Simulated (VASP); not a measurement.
# Cu (Copper) (Fm-3m): heat capacity and expansion from phonons, part 4 of 6

Wanted: volume, bulk modulus and heat capacity of Cu (Copper) against temperature. The start is a cell from a database of measured crystal structures.

VASP 6.6.1; PBEsol; plane waves and PAW (Cu).

So far. Step 6 (Static energy at fixed volume, volume scale 1.02): Little changed from the start: no atom moved by 0.005 Å and no cell edge by 0.1 %.

## Step 8: Static energy at fixed volume, volume scale 1.04

System of this step: Cu (Copper). Symmetry: Fm-3m, No. 225, cubic system. Conventional cell: a = 3.611 Å, b = 3.611 Å, c = 3.611 Å, α = 90.00°, β = 90.00°, γ = 90.00°. Nearest to Cu lie 12 Cu at 2.55 Å.

INCAR

```
SYSTEM = Cu
PREC = Accurate
ENCUT = 400
EDIFF = 1E-08
NELM = 100
ISMEAR = 1
SIGMA = 0.15
LREAL = .FALSE.
ALGO = Normal
GGA = PS
NBANDS = 11
LASPH = .TRUE.
LORBIT = 11
LWAVE = .FALSE.
LCHARG = .FALSE.
KPAR = 12
IBRION = 2
NSW = 30
ISIF = 4
EDIFFG = -0.002
```

POSCAR

```
Cu
1.0
    0.0000000000      1.8054629576      1.8054629576
    1.8054629576      0.0000000000      1.8054629576
    1.8054629576      1.8054629576      0.0000000000
Cu
1
Direct
    0.0000000000      0.0000000000      0.0000000000
```

KPOINTS

```
Automatic mesh
0
Gamma
16 16 16
0 0 0
```

The projector-augmented-wave data sets are Cu (PBE family, release 64).

Run with:

```bash
> mpirun -np 12 vasp_std
```

Log:

```text
[... set-up lines as in an earlier step ...]
 entering main loop
       N       E                     dE             d eps       ncg     rms          rms(c)
DAV:   1     0.350624209443E+02    0.35062E+02   -0.46274E+03  3445   0.137E+03
DAV:   2    -0.454125018207E+01   -0.39604E+02   -0.36672E+02  3279   0.183E+02
DAV:   3    -0.537731937728E+01   -0.83607E+00   -0.83368E+00  3654   0.337E+01
DAV:   4    -0.538256866588E+01   -0.52493E-02   -0.52487E-02  3535   0.229E+00
[...]
DAV:  12    -0.430253675755E+01    0.24767E-07   -0.18936E-08  2465   0.252E-03    0.790E-05
DAV:  13    -0.430253678425E+01   -0.26706E-07   -0.14544E-09  2033   0.452E-04    0.764E-06
DAV:  14    -0.430253678589E+01   -0.16396E-08   -0.18509E-10  1793   0.180E-04
   1 F= -.43025368E+01 E0= -.43025313E+01  d E =-.430254E+01
[...]
reached required accuracy - stopping structural energy minimisation
```

The job ended after 2.4 s (12 MPI ranks of Intel Xeon 6975P-C (Granite Rapids), shared host; peak memory 1.4 GiB; 21 s of CPU time).

From OUTCAR (step 8):

```text
  Total       -0.4433106     -0.4433106     -0.4433106     -0.0000000     -0.0000000     -0.0000000
  in kB      -60.3424495    -60.3424495    -60.3424495     -0.0000000     -0.0000000     -0.0000000
  external PRESSURE =     -60.3424495 kB  Pullay stress =       0.0000000 kB

  FREE ENERGIE OF THE ION-ELECTRON SYSTEM (eV)
  ---------------------------------------------------
  free  energy   TOTEN  =        -4.3025367859 eV

  energy  without entropy=       -4.3025202202  energy(sigma->0) =       -4.30253126

[... 3 parts as in an earlier step ...]

[... 2 further parts left out ...]
[key lines of the parts left out:]
E-fermi :   7.3885
```

Little changed from the start: no atom moved by 0.005 Å and no cell edge by 0.1 %.

## Step 9: Force constants in the supercell, volume scale 1.04

System of this step: Cu (Copper). The cell holds 64 atoms: 64 Cu. Cell: a = 10.213 Å, b = 10.213 Å, c = 10.213 Å, α = 60.0°, β = 60.0°, γ = 60.0°. It derives from Cu (Copper), repeated 4×4×4.

INCAR

```
SYSTEM = Cu
PREC = Accurate
ENCUT = 400
EDIFF = 1E-07
NELM = 100
ISMEAR = 1
SIGMA = 0.15
LREAL = Auto
ALGO = Normal
GGA = PS
LASPH = .TRUE.
LWAVE = .FALSE.
LCHARG = .FALSE.
KPAR = 12
IBRION = 6
NSW = 1
NFREE = 2
POTIM = 0.015
ISIF = 0
ADDGRID = .TRUE.
```

POSCAR

```
Cu
1.0
    0.0000000000      7.2218518304      7.2218518304
    7.2218518304      0.0000000000      7.2218518304
    7.2218518304      7.2218518304      0.0000000000
Cu
64
Direct
    0.0000000000      0.0000000000      0.0000000000
    0.0000000000      0.0000000000      0.2500000000
    0.0000000000      0.0000000000      0.5000000000
    0.0000000000      0.0000000000      0.7500000000
    0.0000000000      0.2500000000      0.0000000000
    0.0000000000      0.2500000000      0.2500000000
    0.0000000000      0.2500000000      0.5000000000
    0.0000000000      0.2500000000      0.7500000000
    0.0000000000      0.5000000000      0.0000000000
    0.0000000000      0.5000000000      0.2500000000
    0.0000000000      0.5000000000      0.5000000000
    0.0000000000      0.5000000000      0.7500000000
    0.0000000000      0.7500000000      0.0000000000
    0.0000000000      0.7500000000      0.2500000000
    0.0000000000      0.7500000000      0.5000000000
    0.0000000000      0.7500000000      0.7500000000
    0.2500000000      0.0000000000      0.0000000000
    0.2500000000      0.0000000000      0.2500000000
    0.2500000000      0.0000000000      0.5000000000
    0.2500000000      0.0000000000      0.7500000000
    0.2500000000      0.2500000000      0.0000000000
    0.2500000000      0.2500000000      0.2500000000
    0.2500000000      0.2500000000      0.5000000000
    0.2500000000      0.2500000000      0.7500000000
    0.2500000000      0.5000000000      0.0000000000
    0.2500000000      0.5000000000      0.2500000000
    0.2500000000      0.5000000000      0.5000000000
    0.2500000000      0.5000000000      0.7500000000
    0.2500000000      0.7500000000      0.0000000000
    0.2500000000      0.7500000000      0.2500000000
    0.2500000000      0.7500000000      0.5000000000
    0.2500000000      0.7500000000      0.7500000000
    0.5000000000      0.0000000000      0.0000000000
    0.5000000000      0.0000000000      0.2500000000
    0.5000000000      0.0000000000      0.5000000000
    0.5000000000      0.0000000000      0.7500000000
    0.5000000000      0.2500000000      0.0000000000
    0.5000000000      0.2500000000      0.2500000000
    0.5000000000      0.2500000000      0.5000000000
    0.5000000000      0.2500000000      0.7500000000
    0.5000000000      0.5000000000      0.0000000000
    0.5000000000      0.5000000000      0.2500000000
    0.5000000000      0.5000000000      0.5000000000
    0.5000000000      0.5000000000      0.7500000000
    0.5000000000      0.7500000000      0.0000000000
    0.5000000000      0.7500000000      0.2500000000
    0.5000000000      0.7500000000      0.5000000000
    0.5000000000      0.7500000000      0.7500000000
    0.7500000000      0.0000000000      0.0000000000
    0.7500000000      0.0000000000      0.2500000000
    0.7500000000      0.0000000000      0.5000000000
    0.7500000000      0.0000000000      0.7500000000
    0.7500000000      0.2500000000      0.0000000000
    0.7500000000      0.2500000000      0.2500000000
    0.7500000000      0.2500000000      0.5000000000
    0.7500000000      0.2500000000      0.7500000000
    0.7500000000      0.5000000000      0.0000000000
    0.7500000000      0.5000000000      0.2500000000
    0.7500000000      0.5000000000      0.5000000000
    0.7500000000      0.5000000000      0.7500000000
    0.7500000000      0.7500000000      0.0000000000
    0.7500000000      0.7500000000      0.2500000000
    0.7500000000      0.7500000000      0.5000000000
    0.7500000000      0.7500000000      0.7500000000
```

KPOINTS

```
Automatic mesh
0
Gamma
4 4 4
0 0 0
```

Run with:

```bash
> mpirun -np 12 vasp_std
```

Log:

```text
[... set-up lines as in an earlier step ...]
 entering main loop
       N       E                     dE             d eps       ncg     rms          rms(c)
DAV:   1     0.743286291627E+04    0.74329E+04   -0.22588E+05  6752   0.247E+03
DAV:   2     0.117413422362E+04   -0.62587E+04   -0.60558E+04  6752   0.591E+02
DAV:   3    -0.211612734567E+03   -0.13857E+04   -0.12892E+04  6752   0.287E+02
DAV:   4    -0.341019761824E+03   -0.12941E+03   -0.11987E+03  7104   0.117E+02
[...]
DAV:  15    -0.275399231124E+03    0.16036E-06   -0.26115E-08  3688   0.529E-04    0.321E-04
DAV:  16    -0.275399231021E+03    0.10338E-06   -0.10556E-08  3656   0.298E-04    0.144E-05
DAV:  17    -0.275399231021E+03   -0.26193E-09   -0.36541E-09  3640   0.233E-04
   1 F= -.27539923E+03 E0= -.27539888E+03  d E =-.106282E-02
 Found     1 degrees of freedom:
 Finite differences POTIM= 0.01500 DOF=   1
[...]
N       E                     dE             d eps       ncg     rms          rms(c)
DAV:   1    -0.275396586890E+03    0.26441E-02   -0.12736E+00 11222   0.180E+00    0.711E-02
[...]
DAV:   8    -0.275398498910E+03    0.98778E-07   -0.25059E-06 11880   0.133E-02    0.320E-03
DAV:   9    -0.275398498811E+03    0.98124E-07   -0.99332E-07 14640   0.772E-03
   2 F= -.27539850E+03 E0= -.27539814E+03  d E =-.106362E-02
 Finite differences progress:
  Degree of freedom:   1/  1
  Displacement:        1/  2
  Total:               1/  2
[...]
N       E                     dE             d eps       ncg     rms          rms(c)
DAV:   1    -0.275391407506E+03    0.70914E-02   -0.44379E+00 11212   0.330E+00    0.148E-01
DAV:   2    -0.275399088051E+03   -0.76805E-02   -0.80659E-02 16672   0.101E+00    0.198E-01
DAV:   3    -0.275398904052E+03    0.18400E-03   -0.32685E-03 11664   0.540E-01    0.126E-01
DAV:   4    -0.275398748528E+03    0.15552E-03   -0.56284E-04 12024   0.146E-01    0.101E-01
[...]
DAV:   9    -0.275398498877E+03    0.64219E-06   -0.47871E-06 19056   0.164E-02    0.230E-03
DAV:  10    -0.275398498773E+03    0.10370E-06   -0.56819E-07 11592   0.778E-03    0.121E-03
DAV:  11    -0.275398498760E+03    0.13286E-07   -0.35744E-07  9662   0.668E-03
   3 F= -.27539850E+03 E0= -.27539814E+03  d E =-.106326E-02
 Finite differences progress:
  Degree of freedom:   1/  1
  Displacement:        2/  2
  Total:               2/  2
```

The job ended after 29 min (12 MPI ranks; peak memory 39 GiB; 5.8 h of CPU time).

Parts of OUTCAR (step 9):

```text
 POSITION                                       TOTAL-FORCE (eV/Angst)
 -----------------------------------------------------------------------------------
     -0.01500      0.00000      0.00000         0.096442      0.000000     -0.000000
      1.80546      1.80546      0.00000        -0.011653     -0.012794     -0.000000
      3.61093      3.61093      0.00000        -0.000024     -0.000176     -0.000000
      5.41639      5.41639      0.00000        -0.012267     -0.013625     -0.000000
      1.80546      0.00000      1.80546        -0.011653      0.000000     -0.012794
      3.61093      1.80546      1.80546        -0.000517     -0.000278     -0.000278
      5.41639      3.61093      1.80546        -0.000184     -0.000306      0.000169
      7.22185      5.41639      1.80546         0.001232      0.000025     -0.000025
      3.61093      0.00000      3.61093        -0.000024      0.000000     -0.000176
      5.41639      1.80546      3.61093        -0.000184      0.000169     -0.000306
      7.22185      3.61093      3.61093         0.000041      0.000000     -0.000000
      9.02731      5.41639      3.61093        -0.000171      0.000163     -0.000264
      5.41639      0.00000      5.41639        -0.012267      0.000000     -0.013625
      7.22185      1.80546      5.41639         0.001232     -0.000025      0.000025
[...]
-----------------------------------------------------------------------------------
    total drift:                               -0.000686      0.000000      0.000000

  FREE ENERGIE OF THE ION-ELECTRON SYSTEM (eV)
  ---------------------------------------------------
  free  energy   TOTEN  =      -275.3984987596 eV

  energy  without entropy=     -275.3974355000  energy(sigma->0) =     -275.39814434

[... 1 part as in an earlier step ...]

[... 2 further parts left out ...]
[key lines of the parts left out:]
E-fermi :   7.3884
```

Table of vibrational free energy by temperature:

```tsv
temperature (K)	vibrational free energy (meV/atom)
0	29.7
40	29.5
80	27.9
120	23.5
160	16.6
200	7.60
240	-3.30
280	-15.8
320	-29.7
360	-44.8
400	-61.0
440	-78.3
480	-96.4
520	-115
560	-135
600	-156
640	-177
680	-199
720	-221
760	-244
800	-268
840	-292
880	-316
920	-341
960	-367
1000	-393
1040	-419
1080	-446
1120	-473
1160	-500
1200	-528
1240	-556
```

## Step 10: Static energy at fixed volume, volume scale 0.98

System of this step: Cu (Copper). The structure is cubic, space group Fm-3m (No. 225). The conventional cell has a = 3.540 Å, b = 3.540 Å, c = 3.540 Å, α = 90.00°, β = 90.00°, γ = 90.00°. Cu has 12 Cu at 2.50 Å nearest.

INCAR

```
SYSTEM = Cu
PREC = Accurate
ENCUT = 400
EDIFF = 1E-08
NELM = 100
ISMEAR = 1
SIGMA = 0.15
LREAL = .FALSE.
ALGO = Normal
GGA = PS
NBANDS = 11
LASPH = .TRUE.
LORBIT = 11
LWAVE = .FALSE.
LCHARG = .FALSE.
KPAR = 12
IBRION = 2
NSW = 30
ISIF = 4
EDIFFG = -0.002
```

POSCAR

```
Cu
1.0
    0.0000000000      1.7700525550      1.7700525550
    1.7700525550      0.0000000000      1.7700525550
    1.7700525550      1.7700525550      0.0000000000
Cu
1
Direct
    0.0000000000      0.0000000000      0.0000000000
```

KPOINTS

```
Automatic mesh
0
Gamma
16 16 16
0 0 0
```

Run with:

```bash
> mpirun -np 12 vasp_std
```

Log:

```text
[... set-up lines as in an earlier step ...]
 entering main loop
       N       E                     dE             d eps       ncg     rms          rms(c)
DAV:   1     0.356875506440E+02    0.35688E+02   -0.46832E+03  3444   0.140E+03
DAV:   2    -0.454452197701E+01   -0.40232E+02   -0.37321E+02  3247   0.189E+02
DAV:   3    -0.540187910967E+01   -0.85736E+00   -0.84384E+00  3638   0.336E+01
DAV:   4    -0.540722860513E+01   -0.53495E-02   -0.53489E-02  3558   0.228E+00
[...]
DAV:  10    -0.430524530799E+01   -0.71964E-05   -0.36743E-05  4542   0.104E-01    0.597E-03
DAV:  11    -0.430524610246E+01   -0.79448E-06   -0.68508E-07  3846   0.165E-02    0.294E-04
DAV:  12    -0.430524611127E+01   -0.88057E-08   -0.78098E-09  2379   0.139E-03
   1 F= -.43052461E+01 E0= -.43052614E+01  d E =-.430525E+01
[...]
reached required accuracy - stopping structural energy minimisation
```

Elapsed: 1.6 s, on 12 MPI ranks; peak memory 1.3 GiB.

OUTCAR, selected parts (step 10):

```text
  Total        0.2433470      0.2433470      0.2433470      0.0000000     -0.0000000      0.0000000
  in kB       35.1518387     35.1518387     35.1518387      0.0000000     -0.0000000      0.0000000
  external PRESSURE =      35.1518387 kB  Pullay stress =       0.0000000 kB

 POSITION                                       TOTAL-FORCE (eV/Angst)
 -----------------------------------------------------------------------------------
      0.00000      0.00000      0.00000         0.000000      0.000000      0.000000
 -----------------------------------------------------------------------------------
    total drift:                                0.000000      0.000000      0.000000

  FREE ENERGIE OF THE ION-ELECTRON SYSTEM (eV)
  ---------------------------------------------------
  free  energy   TOTEN  =        -4.3052461113 eV

  energy  without entropy=       -4.3052919392  energy(sigma->0) =       -4.30526139

[... 2 parts as in an earlier step ...]

[... 2 further parts left out ...]
[key lines of the parts left out:]
E-fermi :   8.1658
```

Little changed from the start: no atom moved by 0.005 Å and no cell edge by 0.1 %.

(Part 4 of 6 ends here.)

[Lines on the potential files, build, host, timing and source positions are cut from VASP's logs without a mark.]

[Logs are printed without paths, hosts, clocks, repeated set-up lines and the standing remarks that a program may print on its own settings, such as how far it seeks lower states.]

[Hosts, paths, dates, database ids (printed as entryN), source tags and the programs' standing remarks are cut or masked in the printed files.]

[In band tables of VASP the shares of atoms and orbitals are scaled to a sum of 1 inside the atoms' spheres.]
